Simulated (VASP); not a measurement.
# Pa (I4/mmm) in VASP: further runs, part 2 of 2

VASP 6.6.1.

### Step 4. Single point, PBE

The input, INCAR:

```
SYSTEM = Pa
ALGO = Normal
EDIFF = 1E-6
ENCUT = 500
GGA = PE
GGA_COMPAT = .FALSE.
ISIF = 2
ISMEAR = 1
LASPH = .TRUE.
LCHARG = .FALSE.
LMAXMIX = 6
LREAL = .FALSE.
LWAVE = .FALSE.
NBANDS = 12
NELM = 200
PREC = Accurate
SIGMA = 0.01
```

The input, KPOINTS:

```
Automatic mesh
0
Gamma
  7 7 7
  0.5 0.5 0.5
```

The input, POSCAR:

```
Pa
1.0
   -1.9800240000      1.9800240000      1.6334570000
    1.9800240000     -1.9800240000      1.6334570000
    1.9800240000      1.9800240000     -1.6334570000
Pa
1
Direct
    0.0000000000      0.0000000000      0.0000000000
```

Potentials or basis: VASP PAW PBE potentials, release 64 (Pa).

On the command line:

```bash
$ cat potpaw_PBE.64/Pa/POTCAR > POTCAR
$ mpirun -np 1 vasp_std > vasp.out
```

OUTCAR:

```text
SYSTEM = Pa
   EDIFF = 1E-6
   ENCUT = 500
   GGA = PE
   ISIF = 2
   ISMEAR = 1
   LASPH = .TRUE.
   LREAL = .FALSE.
   NELM = 200
   PREC = Accurate

 ion  position               nearest neighbor table
   1  0.000  0.000  0.000-

  LATTYP: Found a body centered tetragonal cell.
 ALAT       =     3.9600480000
 C/A-ratio  =     0.8249682832

  Lattice vectors:

 A1 = (  -1.9800240000,   1.9800240000,   1.6334570000)
 A2 = (   1.9800240000,  -1.9800240000,   1.6334570000)
 A3 = (   1.9800240000,   1.9800240000,  -1.6334570000)

Analysis of symmetry for initial positions (statically):
=====================================================================
 Subroutine PRICEL returns:
 Original cell was already a primitive cell.

 Routine SETGRP: Setting up the symmetry group for a
 body centered tetragonal supercell.

 Subroutine GETGRP returns: Found 16 space group operations
 (whereof 16 operations were pure point group operations)
 out of a pool of 16 trial point group operations.

The static configuration has the point symmetry D_4h.

Analysis of symmetry for dynamics (positions and initial velocities):
=====================================================================
 Subroutine PRICEL returns:
 Original cell was already a primitive cell.

 Routine SETGRP: Setting up the symmetry group for a
 body centered tetragonal supercell.

 Subroutine GETGRP returns: Found 16 space group operations
 (whereof 16 operations were pure point group operations)
 out of a pool of 16 trial point group operations.

The dynamic configuration has the point symmetry D_4h.

 Subroutine INISYM returns: Found 16 space group operations
 (whereof 16 operations are pure point group operations),
 and found     1 'primitive' translations

----------------------------------------------------------------------------------------

                                     Primitive cell

  volume of cell :      25.6158

  direct lattice vectors                    reciprocal lattice vectors
    -1.980024000  1.980024000  1.633457000     0.000000000  0.252522192  0.306099273
     1.980024000 -1.980024000  1.633457000     0.252522192  0.000000000  0.306099273
     1.980024000  1.980024000 -1.633457000     0.252522192  0.252522192  0.000000000

  length of vectors
     3.241785288  3.241785288  3.241785288     0.396817618  0.396817618  0.357120308

  position of ions in fractional coordinates (direct lattice)
     0.000000000  0.000000000  0.000000000

  ion indices of the primitive-cell ions
   primitive index   ion index
                 1           1

----------------------------------------------------------------------------------------

 KPOINTS: Automatic mesh

Automatic generation of k-mesh.
 Grid dimensions read from file:
 generate k-points for:    7    7    7

 Generating k-lattice:

  Cartesian coordinates                     Fractional coordinates (reciprocal lattice)
     0.000000000  0.036074599  0.043728468     0.142857143  0.000000000  0.000000000
     0.036074599  0.000000000  0.043728468     0.000000000  0.142857143  0.000000000
     0.036074599  0.036074599  0.000000000     0.000000000  0.000000000  0.142857143

  Length of vectors
     0.056688231  0.056688231  0.051017187

  Shift w.r.t. Gamma in fractional coordinates (k-lattice)
     0.500000000  0.500000000  0.500000000

 Subroutine IBZKPT returns following result:
 ===========================================

 Found     40 irreducible k-points:

 Following reciprocal coordinates:
            Coordinates               Weight
  0.071429  0.071429  0.071429      8.000000
  0.214286  0.071429  0.071429     16.000000
  0.357143  0.071429  0.071429     16.000000
 -0.071429  0.071429  0.071429      4.000000
  0.214286  0.214286  0.071429      8.000000
  0.357143  0.214286  0.071429     16.000000
[... 16 lines left out ...]
 -0.214286 -0.214286  0.071429      8.000000
 -0.071429 -0.214286  0.071429      8.000000
 [... further k-points ...]
   k-points           NKPTS =     40   k-points in BZ     NKDIM =     40   number of bands    NBANDS=     12
   number of dos      NEDOS =    301   number of ions     NIONS =      1
   total plane-waves  NPLWV =  13824
   dimension x,y,z NGX =    24 NGY =   24 NGZ =   24
   dimension x,y,z NGXF=    48 NGYF=   48 NGZF=   48
   ions per type =               1
   NGX,Y,Z   is equivalent  to a cutoff of  12.31, 12.31, 12.31 a.u.
   NGXF,Y,Z  is equivalent  to a cutoff of  24.62, 24.62, 24.62 a.u.
 SYSTEM =  Pa
   PREC   = accura    normal or accurate (medium, high low for compatibility)
   ISTART =      0    job   : 0-new  1-cont  2-samecut
   ICHARG =      2    charge: 1-file 2-atom 10-const
   ISPIN  =      1    spin polarized calculation?
   LNONCOLLINEAR =      F non collinear calculations
   LSORBIT =      F    spin-orbit coupling
   LASPH  =      T    aspherical Exc in radial PAW
   ENCUT  =  500.0 eV  36.75 Ry    6.06 a.u.   5.91  5.91  5.91*2*pi/ulx,y,z
   NELM   =    200;   NELMIN=  2; NELMDL= -5     # of ELM steps
   EDIFF  = 0.1E-05   stopping-criterion for ELM
   LREAL  =      F    real-space projection
   EDIFFG = 0.1E-04   stopping-criterion for IOM
   NSW    =      0    number of steps for IOM
   IBRION =     -1    ionic relax: 0-MD 1-quasi-New 2-CG
   NFREE  =      0    steps in history (QN), initial steepest desc. (CG)
   ISIF   =      2    stress and relaxation
   ISYM   =      2    0-nonsym 1-usesym 2-fastsym
   POTIM  = 0.5000    time-step for ionic-motion
   TEBEG  =    0.0;   TEEND  =   0.0 temperature during run
   PSTRESS=    0.0 pullay stress
   NELECT =      13.0000    total number of electrons
   NUPDOWN=      -1.0000    fix difference up-down
   EMIN   =  10.00;   EMAX   =-10.00  energy-range for DOS
   EFERMI =   0.00;   METHOD = LEGACY
   ISMEAR =     1;   SIGMA  =   0.01  broadening in eV -4-tet -1-fermi 0-gaus
   EFERMI_NEDOS =   21; number of points for ismear=-14 and -15
   IALGO  =     38    algorithm
   IMIX   =      4    mixing-type and parameters
     AMIX     =   0.40;   BMIX     =  1.00
     AMIX_MAG =   1.60;   BMIX_MAG =  1.00
  volume/ion in A,a.u.               =      25.62       172.86
  Fermi-wavevector in a.u.,A,eV,Ry     =   1.305829  2.467660 23.200521  1.705190
  Thomas-Fermi vector in A             =   2.436672
   LORBIT       =      0    0 simple, 1 ext, 2 COOP (PROOUT), +10 PAW based schemes
   GGA     = PE    functional components
   LHFCALC =     F    Hartree Fock is set to
   AEXX    =    0.0000 exact exchange contribution
   IVDW    =     0    specifies the selected vdW correction
   LEPSILON=     F    determine dielectric tensor
   LRPA    =     F    only Hartree local field effects (RPA)
 non-spin polarized calculation
 Methfessel and Paxton  Order N= 1 SIGMA  =   0.01
  energy-cutoff  :      500.00
  volume of cell :       25.62
 maximum number of plane-waves:       660
   NGX = 11   NGY = 11   NGZ = 11

 number of electron      13.0000000 magnetization

 Free energy of the ion-electron system (eV)
  ---------------------------------------------------
  ext. energy  EPLUGINS =         0.00000000
  ---------------------------------------------------
  free energy    TOTEN  =        -9.34141390 eV

  energy without entropy =       -9.34127505  energy(sigma->0) =       -9.34136762

 E-fermi :  12.3714     XC(G=0): -12.0260

 val. band max:       12.3677862949   @ k =  -0.0714   0.5000   0.0714
 cond. band min:      12.3766080400   @ k =  -0.2143   0.3571   0.0714
 fundamental gap:      0.0088217451
 Fermi energy:        12.3713619472

 k-point     1 :       0.0714    0.0714    0.0714
  band No.  band energies     occupation
      1     -29.4799      2.00000
      2      -5.3694      2.00000
      3      -4.3697      2.00000
      4      -4.3624      2.00000
      5       9.3503      2.00000
      6      11.5685      2.00000
      7      11.7919      2.00000
      8      12.9223      0.00000
      9      13.0033      0.00000
     10      14.0063      0.00000
     11      14.1682      0.00000
     12      14.2554      0.00000
[... 331 lines left out ...]
 k-point    24 :      -0.0714   -0.2143    0.0714
  band No.  band energies     occupation
      1     -29.3600      2.00000
      2      -6.0209      2.00000
      3      -4.7673      2.00000
      4      -4.5623      2.00000
      5       9.9657      2.00000
      6      11.3206      2.00000
      7      12.0050      2.00000
      8      12.4581     -0.00000
      9      12.6381      0.00000
     10      13.7994      0.00000
     11      14.2491      0.00000
     12      14.2711      0.00000

 [... further k-points ...]

------------------------ aborting loop because EDIFF is reached ----------------------------------------

  FORCE on cell =-STRESS in cart. coord.  units (eV):
  Direction    XX          YY          ZZ          XY          YZ          ZX
  --------------------------------------------------------------------------------------
  -------------------------------------------------------------------------------------
  Total        0.1706659      0.1706659     -1.6527339      0.0000000      0.0000000      0.0000000
  in kB       10.6745295     10.6745295   -103.3724749      0.0000000      0.0000000      0.0000000
  external PRESSURE =     -27.3411386 kB  Pullay stress =       0.0000000 kB

 VOLUME and BASIS-vectors are now :
 -----------------------------------------------------------------------------
  energy-cutoff  :      500.00
  volume of cell :       25.62
      direct lattice vectors                 reciprocal lattice vectors
    -1.980024000  1.980024000  1.633457000     0.000000000  0.252522192  0.306099273
     1.980024000 -1.980024000  1.633457000     0.252522192  0.000000000  0.306099273
     1.980024000  1.980024000 -1.633457000     0.252522192  0.252522192  0.000000000

 POSITION                                       TOTAL-FORCE (eV/Angst)
 -----------------------------------------------------------------------------------
      0.00000      0.00000      0.00000        -0.000000     -0.000000      0.000000
 -----------------------------------------------------------------------------------
    total drift:                                0.000000      0.000000      0.000000

  FREE ENERGIE OF THE ION-ELECTRON SYSTEM (eV)
  ---------------------------------------------------
  free  energy   TOTEN  =        -9.3414138972 eV

  energy  without entropy=       -9.3412750507  energy(sigma->0) =       -9.34136762
```

OSZICAR:

```text
N       E                     dE             d eps       ncg     rms          rms(c)
DAV:   1     0.103006479545E+03    0.10301E+03   -0.54537E+03   976   0.111E+03
DAV:   2    -0.814893309735E-01   -0.10309E+03   -0.98682E+02  1120   0.239E+02
DAV:   3    -0.884613038380E+01   -0.87646E+01   -0.82739E+01  1228   0.808E+01
DAV:   4    -0.952018058949E+01   -0.67405E+00   -0.65497E+00  1752   0.199E+01
DAV:   5    -0.953514417345E+01   -0.14964E-01   -0.14956E-01  1476   0.247E+00    0.251E+01
DAV:   6    -0.935842348407E+01    0.17672E+00   -0.71642E-01  1560   0.679E+00    0.129E+01
DAV:   7    -0.934176952287E+01    0.16654E-01   -0.44632E-02  1664   0.148E+00    0.405E+00
DAV:   8    -0.934145227082E+01    0.31725E-03   -0.47448E-03  1684   0.548E-01    0.231E-01
DAV:   9    -0.934141337309E+01    0.38898E-04   -0.40688E-04  1536   0.177E-01    0.108E-01
DAV:  10    -0.934141759454E+01   -0.42214E-05   -0.14459E-04  1276   0.105E-01    0.237E-02
DAV:  11    -0.934141530173E+01    0.22928E-05   -0.23521E-05  1564   0.547E-02    0.303E-02
DAV:  12    -0.934141370994E+01    0.15918E-05   -0.21821E-06  1204   0.159E-02    0.388E-03
DAV:  13    -0.934141389724E+01   -0.18731E-06   -0.24915E-07   656   0.508E-03
   1 F= -.93414139E+01 E0= -.93413676E+01  d E =-.138847E-03
```

It took 15 s on 1 thread of Intel Xeon Platinum 8259CL at 2.50GHz (Skylake/Cascade Lake), shared host; peak memory 0.15 GiB.

What came out:

```yaml
Free_energy: -9.3414 eV
Pressure: -2.7 GPa
Band_gap_on_the_k_mesh: zero (an odd number of electrons rules out a gap without spin polarisation)
```

Levels at points of the mesh, in eV from the Fermi level:
| k point | band 3 | band 4 | band 5 | band 6 | band 7 | band 8 | band 9 | band 10 |
| --- | --- | --- | --- | --- | --- | --- | --- | --- |
| (0.50, 0.50, 0.50) | -19.29 | -17.86 | -3.79 | -3.20 | 0.57 | 1.14 | 1.14 | 1.39 |

Caveat: the stress differs along the axes, from -10 to 1 GPa; spin-orbit coupling is left out, which moves the levels of the heavy elements.

### Step 5. Single point, PBE

The input, INCAR:

```
  PREC = Accurate
  ENCUT = 500
  EDIFF = 1E-6
  ISMEAR = -1
  SIGMA = 0.1
  LREAL = F
  LASPH = T
  NELM = 200
  ALGO = Normal
  ISIF = 2
  LWAVE = F
  LCHARG = F
  GGA = PE
  NBANDS = 12
  GGA_COMPAT = F
  LMAXMIX = 6
```

The input, KPOINTS:

```
regular mesh
0
Gamma
  9 9 9
```

POSCAR is that of step 4.

On the command line:

```bash
$ cat potpaw_PBE.64/Pa/POTCAR > POTCAR
$ mpirun -np 1 vasp_std > vasp.out
```

Run time: 21 s. Hardware: 1 thread of Intel Xeon Platinum 8259CL at 2.50GHz (Skylake/Cascade Lake), shared host; peak memory 0.16 GiB.

It converged, with:

- Free energy: -9.4158 eV
- Pressure: -2.1 GPa
- Band gap on the k mesh: zero (an odd number of electrons rules out a gap without spin polarisation)

Stress tensor (GPa, compression positive):
```
-1.46  0.00  0.00
 0.00 -1.46  0.00
 0.00  0.00 -3.45
```

Levels at points of the mesh, in eV from the Fermi level:
```
           k point  band 5  band 6  band 7  band 8  band 9  band 10
(0.00, 0.00, 0.00)   -4.65   -0.26   -0.26   -0.08    0.64     1.85
```

Caveat: spin-orbit coupling is left out, which moves the levels of the heavy elements.

### Step 6. Single point, PBE+U

The input, INCAR:

```
  ALGO = Normal
  EDIFF = 1E-6
  ENCUT = 500
  GGA = PE
  GGA_COMPAT = False
  ISIF = 2
  ISMEAR = -1
  LASPH = True
  LCHARG = False
  LDAU = True
  LDAUJ = 0
  LDAUL = 3
  LDAUPRINT = 1
  LDAUTYPE = 2
  LDAUU = 2
  LMAXMIX = 6
  LREAL = False
  LWAVE = False
  NBANDS = 12
  NELM = 200
  PREC = Accurate
  SIGMA = 0.1
```

The input, KPOINTS:

```
k-points
0
Gamma
  7 7 7
```

POSCAR is that of step 5.

Potentials or basis: VASP PAW PBE potentials, release 64 (Pa).

On the command line:

```bash
$ cat potpaw_PBE.64/Pa/POTCAR > POTCAR
$ mpirun -np 1 vasp_std > vasp.out
```

It took 14 s on 1 thread of Intel Xeon Platinum 8259CL at 2.50GHz (Skylake/Cascade Lake), shared host; peak memory 0.15 GiB.

The run converged. Its results:

```
Free energy            : -8.3234 eV
Pressure               : 1.4 GPa
Band gap on the k mesh : zero (an odd number of electrons rules out a gap without spin polarisation)
```

Stress tensor (GPa, compression positive):
```
 2.10  0.00  0.00
 0.00  2.10  0.00
 0.00  0.00 -0.02
```

Levels at points of the mesh, in eV from the Fermi level:
```
           k point  band 3  band 4  band 5  band 6  band 7  band 8  band 9  band 10
(0.00, 0.00, 0.00)  -17.35  -16.97   -5.08   -0.56   -0.35   -0.35    0.68     1.89
```

Eigenvalues of the final occupation matrices:
```
    site  spin  trace                         eigenvalues
site 1 f     1   0.57  0.03 0.04 0.07 0.07 0.07 0.14 0.14
site 1 f     2   0.57  0.03 0.04 0.07 0.07 0.07 0.14 0.14
```

Caveat: spin-orbit coupling is left out, which moves the levels of the heavy elements; U without spin polarisation on a metal has little footing; the U is typed as a test and isn't derived for this compound.

### Step 7. Summary

```csv
level,U,k mesh,smearing,gap on the mesh (eV),pressure (GPa)
PBE,-,7 × 7 × 7,fermi-dirac 0.1 eV,none,-3.8
PBE,-,7 × 7 × 7,tetrahedron,none,-3.9
PBE,-,"7 × 7 × 7, shifted",methfessel-paxton 0.01 eV,none,-2.7
PBE,-,9 × 9 × 9,fermi-dirac 0.1 eV,none,-2.1
PBE+U,Pa f U = 2.0 eV,7 × 7 × 7,fermi-dirac 0.1 eV,none,1.4
```

Alike in all rows: task single point; potentials or basis VASP PAW PBE potentials, release 64 (Pa); no spin polarisation; cell as given; cutoff (eV) 500.

The pressure there spans -3.9 GPa (PBE) to 1.4 GPa (PBE+U); a positive pressure means that this level wants a larger cell, a negative one a smaller.

Caveats: spin-orbit coupling is left out, which moves the levels of the heavy elements; the cell stands under tension (at least some runs); tetrahedron occupations give inexact forces and stress in metals (at least some runs); the stress differs along the axes, from -10 to 1 GPa (at least some runs); U without spin polarisation on a metal has little footing (at least some runs); the U is typed as a test and isn't derived for this compound (at least some runs).

Total energies depend on the potentials used, so only differences within one code and one set of settings carry meaning.

The gap in the log of VASP goes by the Fermi energy; the results here count the filled bands.